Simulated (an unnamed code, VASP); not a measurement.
# NiI2: VASP beside the unnamed code, part 2 of 2

One calculation is typed for both programs; each brings its own data sets and cutoff. How far apart do they land?

VASP 6.6.1 and the unnamed code.

So far. Step 2 (VASP: single point, PBE, DFT+U): The run ends at a pressure of 1.49 GPa, with forces up to 0.49 eV/Å.

The database entry behind the starting cell differs from later determinations by our own check (an axis about 0.9 % short against later determinations), so it need not match the best structure at ambient conditions.

### Step 3. The unnamed code: single point, PBE, DFT+U

Level of this step: the unnamed code beside VASP: Kohn-Sham DFT, plane waves, PBE, DFT+U (unnamed code).

The unnamed code runs on its default PAW (the set named soft_2) files.

The same cell, functional, mesh and smearing now go to the unnamed code, which takes its cutoff from its data sets.

The input, input.yaml:

```yaml
crystal:
  lattice:
    - [1.946, 1.1235236238, 6.5446666667]
    - [-1.946, 1.1235236238, 6.5446666667]
    - [0.0, -2.2470472477, 6.5446666667]
  atoms:
    - { symbol: Ni, position: [0.0, 0.0, 0.0], spin: 2.0 }
    - { symbol: I, position: [0.25, 0.25, 0.25] }
    - { symbol: I, position: [0.75, 0.75, 0.75] }
hamiltonian:
  xc: pbe
  pseudopotentials: { kind: paw }
  hubbard: { sites: [{ species: Ni, l: d, u_eff: 6.0 }] }
magnetization:
  spin_polarized: true
kpoints:
  mp_grid: { grid: [10, 10, 10] }
scf:
  occupations: { method: fermi_dirac, width: 0.1 }
  n_extra_bands: 7
output:
  forces: true
  stress: true
  eigenvalues: true
```

Launch:

```sh
$ dft run input.yaml --threads 4 --pin off --max-ram 9216MiB --backend cpu --events-out ev --progress --plain --runs-dir out
```

Numbers of over 12 decimals in the logs are rounded to 6 here.

The program printed:

```text
basis.fft_grid_basis auto: the FFT boxes are laid along the combinations [[1, 0, -1], [0, 1, -1], [0, 0, 1]] of the cell's own vectors, 3.892, 3.892 and 6.920 Å long. The dense box has 27×27×48 points. Along the cell's own vectors, as sized, it would have 48×48×48, 3.16 times as many. Of the 12 symmetry operations that the crystal satisfies within crystal.symmetry.tolerance (time reversal apart; of a slab, those that [...]
Ni: projections on atomic orbitals take those of the free atom [Ne] 3s2 3p6 3d8 4s2, of charge +0.00 (hamiltonian.pseudopotentials.projection_atoms); the dataset's partial waves leave at most 1.6e-6 of an orbital's norm unspanned inside its sphere
I: projections on atomic orbitals take those of the free atom [Kr] 4d10 5s2 5p5, of charge +0.00 (hamiltonian.pseudopotentials.projection_atoms); the dataset's partial waves leave at most 9.4e-6 of an orbital's norm unspanned inside its sphere
scf.n_extra_bands = 7 over 26 filled bands (N_el = 52.0): the run solves 33 bands
Engine: dft, aarch64-unknown-linux-gnu
Pseudopotentials: kind: paw
Pseudopotential: Ni, paw, valence charge 18, recommended cutoff 420 eV (normal), Ni.paw
Pseudopotential: I, paw, valence charge 17, recommended cutoff 420 eV (normal), I.paw
Functional definition: PBE
  parameter kappa = 0.804
  parameter beta = 0.066725
  exchange = pbe_x(kappa = kappa, mu = beta*pi^2/3)
  correlation = pbe_c(beta = beta)
Crystal: 3 atoms, lattice volume = 85.855 Å³
Basis set: ecut = 420 eV, 1713 PW (Γ), FFT grids on a1−a3, a2−a3, a3, exchange–correlation on 54×54×96 points (8 copies of the dense FFT grid, shifted against one another)
Bands: 33, of which v1, the nominal top of the filled ones, is band 26 counted from 1 (25 counted from 0)
Symmetry: 12 space group operations
Space group: R-3m (ITA 166), of the structure as read, at distance tolerance 4.4e-5 Å
Magnetic group: BNS 166.97 (UNI 1327), of the structure as read, at distance tolerance 4.4e-5 Å
k-points: 116 of 1000
Non-local potential: Ni, projectors of the file, l = 0: 3, l = 1: 2, l = 2: 3, l = 3: 1
Non-local potential: I, projectors of the file, l = 0: 2, l = 1: 2, l = 2: 2, l = 3: 2
PAW form: soft (Blöchl's): semilocal exchange-correlation on the pseudo side does not see the compensation charge
PAW one-centre angular grid: Ni, 590 points (default); XC on 64 Gauss nodes
PAW one-centre angular grid: I, 590 points (default); XC on 64 Gauss nodes
Initial density: superposition of atomic densities (chi_scale 0.1, normalization cell, long waves kept (reshape's long-wave potential 0.11 eV rms))
Starting moments: Σ|m| = 2 μB on 1 of 3 sites
Initial wavefunctions: pseudopotential atomic-orbital guess
Functional: x = pbe(κ = 0.804, μ = 0.219515), c = pbe(β = 0.066725)
SCF iter   1: F=—  HF=-20870.215735 eV  |F-HF|=—  |Δ(HF+E_count)|=         —  Δρ=2.05e-1 (↑2.79e-2 ↓2.05e-1)  dr2=4.91e1  dr2_m=6.72e0  M=0.263 μB ∫|m|=0.289 μB  β_m=0.30  ethr=3.10e-3  ⟨swp⟩=7.8  Hψ=34844  notcnv=0
preconditioner: auto → Kerker (q_TF=auto, 2.510 Å⁻¹)  [metal: Δε(μ)=0.003 eV  Ē_g=11.822 eV  σ=0.100 eV  W_gap=0.01  n_scr=28 (ndim 8)  ℏωp=19.6 eV  f_vac=0.045  D(μ)=3.38/eV (n_scr^D=28)]
spin=Collinear: Kerker preconditioning applied to the charge; magnetization (m = ρ↑ − ρ↓) channel mixes plain (no charge-response kernel on spin).
SCF iter   2: F=—  HF=-20864.408346 eV  |F-HF|=—  |Δ(HF+E_count)|=    5.81e0  Δρ=5.80e-2 (↑3.43e-2 ↓5.80e-2)  dr2=7.58e0  dr2_m=1.29e0  M=0.955 μB ∫|m|=1.000 μB  β_m=0.30  ethr=3.10e-3  ⟨swp⟩=3.3  Hψ=20293  notcnv=0  defer=277
SCF iter   3: F=—  HF=-20863.561643 eV  |F-HF|=—  |Δ(HF+E_count)|=   8.47e-1  Δρ=2.47e-2 (↑2.35e-2 ↓2.47e-2)  dr2=2.38e0  dr2_m=2.42e-1  M=1.320 μB ∫|m|=1.358 μB  β_m=0.30  ethr=3.10e-3  ⟨swp⟩=3.2  Hψ=11114  notcnv=0  defer=281
SCF iter   4: F=—  HF=-20863.262665 eV  |F-HF|=—  |Δ(HF+E_count)|=   2.99e-1  Δρ=1.89e-2 (↑7.81e-3 ↓1.89e-2)  dr2=2.56e-1  dr2_m=1.17e-1  M=1.729 μB ∫|m|=1.756 μB  β_m=1.00  ethr=3.10e-3  ⟨swp⟩=3.1  Hψ=16945  notcnv=0  defer=283
SCF iter   5: F=—  HF=-20863.660218 eV  |F-HF|=—  |Δ(HF+E_count)|=   3.98e-1  Δρ=3.14e-2 (↑4.49e-3 ↓3.14e-2)  dr2=9.28e-1  dr2_m=1.86e-1  M=1.972 μB ∫|m|=2.025 μB  β_m=1.00  ethr=4.93e-4  ⟨swp⟩=2.2  Hψ=15270  notcnv=0  defer=287
SCF iter   6: F=—  HF=-20864.129190 eV  |F-HF|=—  |Δ(HF+E_count)|=   4.69e-1  Δρ=7.59e-2 (↑1.26e-2 ↓7.59e-2)  dr2=6.34e0  dr2_m=8.34e-1  M=1.531 μB ∫|m|=1.595 μB  β_m=0.30  ethr=4.93e-4  ⟨swp⟩=4.2  Hψ=17836  notcnv=0  defer=288
SCF iter   7: F=—  HF=-20863.782510 eV  |F-HF|=—  |Δ(HF+E_count)|=   3.47e-1  Δρ=1.71e-2 (↑4.53e-3 ↓1.71e-2)  dr2=2.71e-1  dr2_m=7.86e-2  M=1.978 μB ∫|m|=2.032 μB  β_m=1.00  ethr=4.93e-4  ⟨swp⟩=3.9  Hψ=17876  notcnv=0  defer=289
SCF iter   8: F=—  HF=-20863.928463 eV  |F-HF|=—  |Δ(HF+E_count)|=   1.46e-1  Δρ=5.23e-3 (↑2.78e-3 ↓5.23e-3)  dr2=7.63e-2  dr2_m=1.35e-3  M=1.985 μB ∫|m|=2.036 μB  β_m=1.00  ethr=4.93e-4  ⟨swp⟩=2.1  Hψ=12160  notcnv=0  defer=288
SCF iter   9: F=—  HF=-20864.075937 eV  |F-HF|=—  |Δ(HF+E_count)|=   1.47e-1  Δρ=7.43e-3 (↑2.37e-3 ↓7.43e-3)  dr2=9.26e-2  dr2_m=5.39e-3  M=1.992 μB ∫|m|=2.043 μB  β_m=1.00  ethr=1.47e-4  ⟨swp⟩=1.9  Hψ=8744  notcnv=0  defer=288
SCF iter  10: F=—  HF=-20864.169073 eV  |F-HF|=—  |Δ(HF+E_count)|=   9.31e-2  Δρ=1.11e-2 (↑4.50e-3 ↓1.11e-2)  dr2=2.01e-1  dr2_m=8.75e-3  M=1.997 μB ∫|m|=2.047 μB  β_m=1.00  ethr=1.47e-4  ⟨swp⟩=1.1  Hψ=9203  notcnv=0  defer=284
[...]
spin-set hold released at iteration 12 (site moments contracting): the magnetisation degrees of freedom join the quasi-Newton model from the next iteration; the mixer history was flushed
[...]
SCF iter  17: F=—  HF=-20864.310972 eV  |F-HF|=—  |Δ(HF+E_count)|=   1.69e-4  Δρ=1.29e-4 (↑9.62e-5 ↓1.29e-4)  dr2=5.94e-5  dr2_m=3.08e-6  M=1.999 μB ∫|m|=2.044 μB  β_m=0.95  ethr=8.76e-7  ⟨swp⟩=2.0  Hψ=9482  notcnv=0  defer=279
SCF iter  18: F=—  HF=-20864.310982 eV  |F-HF|=—  |Δ(HF+E_count)|=   1.00e-5  Δρ=1.96e-4 (↑4.53e-5 ↓1.96e-4)  dr2=5.74e-5  dr2_m=5.22e-6  M=1.999 μB ∫|m|=2.045 μB  β_m=0.98  ethr=1.14e-7  ⟨swp⟩=2.0  Hψ=13178  notcnv=0  defer=279
SCF iter  19: F=—  HF=-20864.310985 eV  |F-HF|=—  |Δ(HF+E_count)|=   3.87e-6  Δρ=2.97e-5 (↑1.62e-5 ↓2.97e-5)  dr2=1.44e-6  dr2_m=1.89e-7  M=1.999 μB ∫|m|=2.044 μB  β_m=0.94  ethr=1.10e-7  ⟨swp⟩=2.0  Hψ=9403  notcnv=0  defer=279
SCF iter  20: F=—  HF=-20864.310986 eV  |F-HF|=—  |Δ(HF+E_count)|=   6.77e-7  Δρ=2.58e-5 (↑8.03e-6 ↓2.58e-5)  dr2=9.29e-7  dr2_m=7.67e-8  M=1.999 μB ∫|m|=2.044 μB  β_m=0.97  ethr=2.76e-9  ⟨swp⟩=2.0  Hψ=12762  notcnv=0  defer=279
SCF iter  21: F=-20864.310986 eV  HF=-20864.310986 eV  |F-HF|=4.89e-8  |Δ(HF+E_count)|=   1.44e-7  Δρ=5.63e-6 (↑2.45e-6 ↓5.63e-6)  dr2=2.93e-8  dr2_m=7.60e-9  M=1.999 μB ∫|m|=2.044 μB  ethr=1.92e-10  ⟨swp⟩=11.3  Hψ=41939  notcnv=0
SCF 1 converged in 21 iterations: F = -20864.310986 eV  dr2 = 2.93e-8
  greatest PAW one-centre occupation: 1.002 electrons in one spin orbital (limit 2), on the Ni atom at site 0 (counted from 0), in its partial waves of l = 1
Symmetry: 6 space group operations
k-points: 172 of 1000
Initial density: read from a saved state, or passed on in memory by an earlier SCF of this step, an earlier step, the calling program or the single point that the run made first
Starting moments: Σ|m| = 2 μB on 1 of 3 sites; this step starts from the density that it was given
Initial wavefunctions: those read from a saved state, or passed on in memory by an earlier step or the calling program
iter 1 solved again at ethr=5.63e-11 eV; its pass at ethr=1.92e-6 eV (dr2=2.93e-8 eV) is discarded
SCF iter   1: F=—  HF=-20864.310986 eV  |F-HF|=—  |Δ(HF+E_count)|=         —  Δρ=5.63e-6 (↑2.45e-6 ↓5.63e-6)  dr2=2.93e-8  dr2_m=7.60e-9  M=1.999 μB ∫|m|=2.044 μB  ethr=5.63e-11  ⟨swp⟩=1.0  Hψ=56882  notcnv=0
preconditioner: auto → Resta (q_TF=auto, 2.510 Å⁻¹)  ε∞=4.2  [insulator: Δε(μ)=1.052 eV  Ē_g=10.952 eV  σ=0.100 eV  W_gap=0.99  n_scr=28 (ndim 8)  ℏωp=19.6 eV  f_vac=0.061  D(μ)=0.01/eV (n_scr^D=0)  ε∞_Penn≈4.2]
spin=Collinear: Resta preconditioning applied to the charge; magnetization (m = ρ↑ − ρ↓) channel mixes plain (no charge-response kernel on spin).
SCF iter   2: F=—  HF=-20864.308951 eV  |F-HF|=—  |Δ(HF+E_count)|=   2.03e-3  Δρ=2.66e-3 (↑7.55e-4 ↓2.66e-3)  dr2=1.05e-2  dr2_m=7.47e-4  M=1.999 μB ∫|m|=2.043 μB  ethr=1.92e-6  ⟨swp⟩=1.3  Hψ=50869  notcnv=0
SCF iter   3: F=—  HF=-20864.310974 eV  |F-HF|=—  |Δ(HF+E_count)|=   2.02e-3  Δρ=3.99e-5 (↑1.87e-5 ↓3.99e-5)  dr2=5.49e-6  dr2_m=3.62e-7  M=1.999 μB ∫|m|=2.044 μB  ethr=1.92e-6  ⟨swp⟩=1.0  Hψ=24125  notcnv=0
SCF iter   4: F=-20864.310986 eV  HF=-20864.310986 eV  |F-HF|=2.14e-9  |Δ(HF+E_count)|=   1.24e-5  Δρ=2.37e-6 (↑4.27e-7 ↓2.37e-6)  dr2=4.57e-9  dr2_m=1.19e-9  M=1.999 μB ∫|m|=2.044 μB  ethr=1.92e-10  ⟨swp⟩=1.7  Hψ=24396  notcnv=0
SCF 2 converged in 4 iterations: F = -20864.310986 eV  dr2 = 4.57e-9
an SCF along what the orbitals of the run's state read of its open shells (or to have them read: on a GPU, or by another smearing), with 6 of the crystal's symmetry operations given up (172 k-points in place of 116), reached no lower state that the run goes on to. This is no proof of a minimum
SCF converged after 21 iterations
Magnetization: 1.9990 μB (26.9995 up, 25.0005 down)
Absolute magnetization: 2.0439 μB (∫|ρ↑−ρ↓|, with the PAW one-centre terms)
Spin contamination: 0.0037 ħ² per cell (⟨S²⟩ above its minimum at these occupations)
Per-site moments (μB) at R_I (Å): [(1.535392, 1.146591), (0.148818, 1.146591), (0.148818, 1.146591)]
Free energy (F): -20864.310986 eV
Harris-Foulkes:  -20864.310986 eV  (|F-HF|=4.89e-8)
Internal energy: -20864.310116 eV  (E = F + TS)
E sigma→0 (E₀):  -20864.310551 eV
Entropy (-TS):   -0.000871 eV (-0.290 meV/atom)
Fermi energy:    8.721615 eV
--- Per-component energies (eV) ---
  E_band       = -1177.989037
  E_kinetic    = 654.014746
  E_local      = -9001.717486  (includes V_loc(G=0)·N_el)
  E_nonlocal   = 460.419025
  E_hartree    = 4229.028731
  E_xc         = -338.126495
  E_vxc        = -362.779806  (∫ρ·V_xc dr)
  E_hubbard    = 1.206880  (on-site DFT+U / exact-exchange correction)
  E_vhub       = -22.998419  (the Hubbard potential's part of the band-sum identity)
  E_paw        = -11265.461947  (= ΣΔE_a)
  E_vpaw       = -1362.988800  (= ΣTr[D̂ρ^β])
  E_aug_tail   = 0.000498  (compensation charges beyond the density's cutoff)
  E_ewald      = -5603.674067
  E_smearing   = -0.000871  (= −TS)
  E_closure    = 0.000000  (closes the sum)
  Σ components = -20864.310986   (vs F -20864.310986, Δ=0.00e0)
--- Forces (eV/Å), atoms counted from 1 ---
  atom   1  Ni     0.00000000     0.00000000     0.00000000
  atom   2  I      0.00000000    -0.00000000     0.46792873
  atom   3  I      0.00000000     0.00000000    -0.46792873
  max |Σ_I F_I| component: 1.97e-31 eV/Å
--- Stress (GPa, compression-positive) ---
        2.639453       0.000000       0.000000
        0.000000       2.639453       0.000000
        0.000000       0.000000       0.562534
  P = ⅓ Tr σ = 1.9471 GPa (19.471 kbar)
--- Band table (eV; the first three rows and the last of 232) ---
  k-point 0 ↑: bands = [... 22 lower, 7.7663, 7.9360, 7.9360, 8.0296, 8.0296, 11.8695, 12.9662, 14.7405, ... 3 higher]
  k-point 1 ↑: bands = [... 22 lower, 7.2425, 7.5212, 7.7367, 7.8311, 8.0046, 12.3493, 13.4567, 14.3615, ... 3 higher]
  k-point 2 ↑: bands = [... 22 lower, 6.0717, 6.5374, 7.3472, 7.7034, 7.8535, 12.5771, 13.7945, 14.9974, ... 3 higher]
  k-point 115 ↓: bands = [... 22 lower, 6.9736, 7.8983, 7.8983, 9.9715, 9.9715, 13.3543, 13.4765, 15.1567, ... 3 higher]
Occupation matrices written to <dir>
```

The job ended after 45 s (4 threads of Arm Neoverse V2, shared host; peak memory 2.4 GiB).

Reading the cycles: dr2 is the Hartree energy of the density residual (eV), the measure of convergence; HF is the Harris–Foulkes estimate of the energy, which meets the free energy F at convergence.

The run ends at a pressure of 1.95 GPa, with forces up to 0.47 eV/Å.

### Step 4. Side by side

Known differences besides the PAW data sets themselves: U acts on the PAW sphere in VASP and on atomic orbitals in the unnamed code, so only states and trends compare; the data sets hold 52 valence electrons in the unnamed code (default PAW (the set named soft_2) files) and 24 in VASP; the cutoff is 420 eV in the unnamed code and 350 eV in VASP; site moments are counted in spheres of each program's own size. Total energies have different zeros and are not compared.

Compared:

```
              quantity  unnamed  VASP  difference
        pressure (GPa)    1.95   1.49       +0.46
gap on the k mesh (eV)   1.052  1.270      -0.218
     total moment (μB)    2.00   2.00        0.00
    moment on Ni1 (μB)    1.53   1.59       -0.05
     moment on I2 (μB)    0.15   0.14       +0.01
     moment on I3 (μB)    0.15   0.14       +0.01
```

Forces (eV/Å; atoms numbered as in POSCAR):

```
atom       unnamed x, y, z          VASP x, y, z
 Ni1   0.000, 0.000, 0.000   0.000, 0.000, 0.000
  I2   0.000, 0.000, 0.468   0.000, 0.000, 0.486
  I3  0.000, 0.000, -0.468  0.000, 0.000, -0.486
```

The forces differ by 8.4 meV/Å r.m.s., which is 3.7 % of the r.m.s. force of 0.23 eV/Å (both taken over all components).

### Step 5. Outcome

| Property | Result |
| --- | --- |
| difference in moment on Ni1 (single point, PBE, DFT+U) | -0.051 μB |

**Reading.** The difference in moment on Ni1 is -0.051 μB (single point, PBE, DFT+U). How closely two codes agree says nothing of how well the functional describes the real material.

[Lines on the potential files, build, host, timing and source positions are cut from VASP's logs without a mark.]

[Logs are printed without paths, hosts, clocks, repeated set-up lines and the standing remarks that a program may print on its own settings, such as how far it seeks lower states.]

[Hosts, paths, dates, database ids (printed as entryN), source tags and the programs' standing remarks are cut or masked in the printed files.]
